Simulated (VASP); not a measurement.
# Lattice of LaSbTe, functional by functional, part 3 of 3

Which functional gives which lattice for LaSbTe? The starting structure is a computed structure from the Materials Project. The first relaxation on each setting starts from this cell expanded by 3 % in volume.

VASP 6.6.1.

Results so far: PBEsol 30.02 Å³ an atom; LDA 29.35 Å³ an atom; PBE 31.48 Å³ an atom; PBEsol + D3(BJ) 28.69 Å³ an atom; r2SCAN 31.57 Å³ an atom; r2SCAN + rVV10 31.18 Å³ an atom.

## (8) Relaxation with rev-vdW-DF2 (continued)

Level of this step: rev-vdW-DF2; plane waves and PAW (La, Te, Sb) (VASP).

From OUTCAR (step 8):

```text
  Total        0.0061470      0.0061470      0.0064552      0.0000000      0.0000000     -0.0000000
  in kB        0.0530956      0.0530956      0.0557573      0.0000000      0.0000000     -0.0000000
  external PRESSURE =       0.0539828 kB  Pullay stress =       0.0000000 kB

 POSITION                                       TOTAL-FORCE (eV/Angst)
 -----------------------------------------------------------------------------------
      2.20070      0.00000      2.66161        -0.000000     -0.000000     -0.004425
      0.00000      2.20070      6.91332         0.000000     -0.000000      0.004425
      2.20070      0.00000      6.01320         0.000000     -0.000000      0.002731
      0.00000      2.20070      3.56172         0.000000     -0.000000     -0.002731
      2.20070      2.20070      0.00000         0.000000     -0.000000      0.000000
      0.00000      0.00000      0.00000         0.000000      0.000000      0.000000
 -----------------------------------------------------------------------------------
    total drift:                                0.000000      0.000000     -0.000000

  FREE ENERGIE OF THE ION-ELECTRON SYSTEM (eV)
  ---------------------------------------------------
  free  energy   TOTEN  =       -21.7623738437 eV

  energy  without entropy=      -21.7614278737  energy(sigma->0) =      -21.76190086

[... 2 parts as in an earlier step ...]

[... 2 further parts left out ...]
[key lines of the parts left out:]
E-fermi :   7.4139
```

With rev-vdW-DF2 the relaxed cell holds 30.915 Å³ an atom, -2.07 % against the starting cell, with a = 4.401 Å and c = 9.575 Å. That is +2.98 % from PBEsol.

## (9) Relaxation with PBE + D3(BJ)

This run starts from the cell of an earlier relaxation, which isn't shown; the restart sets up the plane waves anew.

Input file INCAR:

```
SYSTEM = LaSbTe
PREC = Accurate
ENCUT = 450
EDIFF = 1E-06
NELM = 100
ISMEAR = 0
SIGMA = 0.05
LREAL = .FALSE.
ALGO = Normal
GGA = PE
IVDW = 12
NBANDS = 28
LASPH = .TRUE.
LORBIT = 11
LWAVE = .FALSE.
LCHARG = .FALSE.
KPAR = 8
IBRION = 2
NSW = 50
ISIF = 3
EDIFFG = -0.006
```

Input file POSCAR:

```
LaSbTe
1.0
    4.3644544277      0.0000000000      0.0000000000
    0.0000000000      4.3644544277      0.0000000000
    0.0000000000      0.0000000000      9.4880046117
La Te Sb
2 2 2
Direct
    0.5000000000      0.0000000000      0.2774787125
    0.0000000000      0.5000000000      0.7225212875
    0.5000000000      0.0000000000      0.6281771268
    0.0000000000      0.5000000000      0.3718228732
    0.5000000000      0.5000000000      0.0000000000
    0.0000000000      0.0000000000      0.0000000000
```

Input file KPOINTS:

```
Automatic mesh
0
Gamma
6 6 4
0 0 0
```

The projector-augmented-wave data sets are La, Te and Sb (PBE family, release 64).

Command:

```sh
mpirun -np 8 vasp_std
```

What it wrote:

```text
[... set-up lines as in an earlier step ...]
 entering main loop
       N       E                     dE             d eps       ncg     rms          rms(c)
DAV:   1     0.417822451425E+03    0.41782E+03   -0.14149E+04  1680   0.159E+03
DAV:   2     0.529236820137E+02   -0.36490E+03   -0.35687E+03  2368   0.319E+02
DAV:   3    -0.249762766978E+02   -0.77900E+02   -0.75909E+02  2652   0.163E+02
DAV:   4    -0.316071562218E+02   -0.66309E+01   -0.65749E+01  3108   0.517E+01
[...]
DAV:  11    -0.319839945035E+02   -0.22084E-04   -0.16120E-04  3072   0.779E-02    0.303E-02
DAV:  12    -0.319840063635E+02   -0.11860E-04   -0.27551E-05  2920   0.419E-02    0.722E-03
DAV:  13    -0.319840067930E+02   -0.42947E-06   -0.28162E-06  2008   0.159E-02
   1 F= -.34939046E+02 E0= -.34938574E+02  d E =-.349390E+02
[...]
reached required accuracy - stopping structural energy minimisation
```

The job ended after 13 s (8 MPI ranks of Intel Xeon 6975P-C (Granite Rapids), shared host; peak memory 2.9 GiB).

From OUTCAR (step 9):

```text
 Edisp (eV)   -2.95504

  Total       0.01293     0.01293    -0.00121     0.00000     0.00000    -0.00000
  in kB       0.11461     0.11461    -0.01075     0.00000     0.00000    -0.00000
  external pressure =        0.07 kB  Pullay stress =        0.00 kB

 POSITION                                       TOTAL-FORCE (eV/Angst)
 -----------------------------------------------------------------------------------
      2.18223      0.00000      2.63272        -0.000000     -0.000000      0.000806
      0.00000      2.18223      6.85529         0.000000     -0.000000     -0.000806
      2.18223      0.00000      5.96015         0.000000      0.000000      0.004005
      0.00000      2.18223      3.52786         0.000000     -0.000000     -0.004005
      2.18223      2.18223      0.00000         0.000000      0.000000      0.000000
      0.00000      0.00000      0.00000         0.000000     -0.000000      0.000000
 -----------------------------------------------------------------------------------
    total drift:                                0.000000      0.000000      0.000000

  FREE ENERGIE OF THE ION-ELECTRON SYSTEM (eV)
  ---------------------------------------------------
  free  energy   TOTEN  =       -34.9390464964 eV

  energy  without entropy=      -34.9381023125  energy(sigma->0) =      -34.93857440

[... 2 parts as in an earlier step ...]

[... 2 further parts left out ...]
[key lines of the parts left out:]
E-fermi :   7.8121
```

With PBE + D3(BJ) the relaxed cell holds 30.122 Å³ an atom, -4.58 % against the starting cell, with a = 4.364 Å and c = 9.488 Å. That is +0.34 % from PBEsol.

## (10) The runs compared

```tsv
level	volume (Å³/atom)	against the starting cell (%)	a (Å)	c (Å)	pressure left (GPa)	core minutes
PBEsol	30.02	-4.91	4.3582	9.483	0.0	15.4
LDA	29.354	-7.02	4.33	9.3938	0.02	13.3
PBE	31.475	-0.3	4.4189	9.6713	0.01	15.5
PBEsol + D3(BJ)	28.694	-9.11	4.3031	9.2979	0.01	18.9
r2SCAN	31.57	0.0	4.4063	9.756	-0.02	45.9
r2SCAN + rVV10	31.18	-1.23	4.3935	9.6921	0.01	123.0
rev-vdW-DF2	30.915	-2.07	4.4014	9.5749	0.01	72.7
PBE + D3(BJ)	30.122	-4.58	4.3645	9.488	0.01	12.8
```

Core minutes are wall time times ranks, summed over the relaxations behind a row (those for a bulk modulus apart), on shared hosts.

## (11) Outcome

```json
{
  "volume, PBEsol": "30.02 Å³/atom",
  "volume, LDA": "29.35 Å³/atom",
  "volume, PBE": "31.48 Å³/atom",
  "volume, PBEsol + D3(BJ)": "28.69 Å³/atom",
  "volume, r2SCAN": "31.57 Å³/atom",
  "volume, r2SCAN + rVV10": "31.18 Å³/atom",
  "volume, rev-vdW-DF2": "30.91 Å³/atom",
  "volume, PBE + D3(BJ)": "30.12 Å³/atom"
}
```

Across 8 levels the volume of LaSbTe spans 10.0 %, from 28.69 Å³ an atom (PBEsol + D3(BJ)) to 31.57 Å³ (r2SCAN). Adding D3(BJ) to PBEsol changes the volume by -4.4 %. Adding rVV10 to r2SCAN changes the volume by -1.2 %. Adding D3(BJ) to PBE changes the volume by -4.3 %. All runs keep the symmetry of the start, so they can't find a distortion of lower symmetry. Further runs on this material are not shown.

[Lines on the potential files, build, host, timing and source positions are cut from VASP's logs without a mark.]

[Logs are printed without paths, hosts, clocks, repeated set-up lines and the standing remarks that a program may print on its own settings, such as how far it seeks lower states.]

[Hosts, paths, dates, database ids (printed as entryN), source tags and the programs' standing remarks are cut or masked in the printed files.]
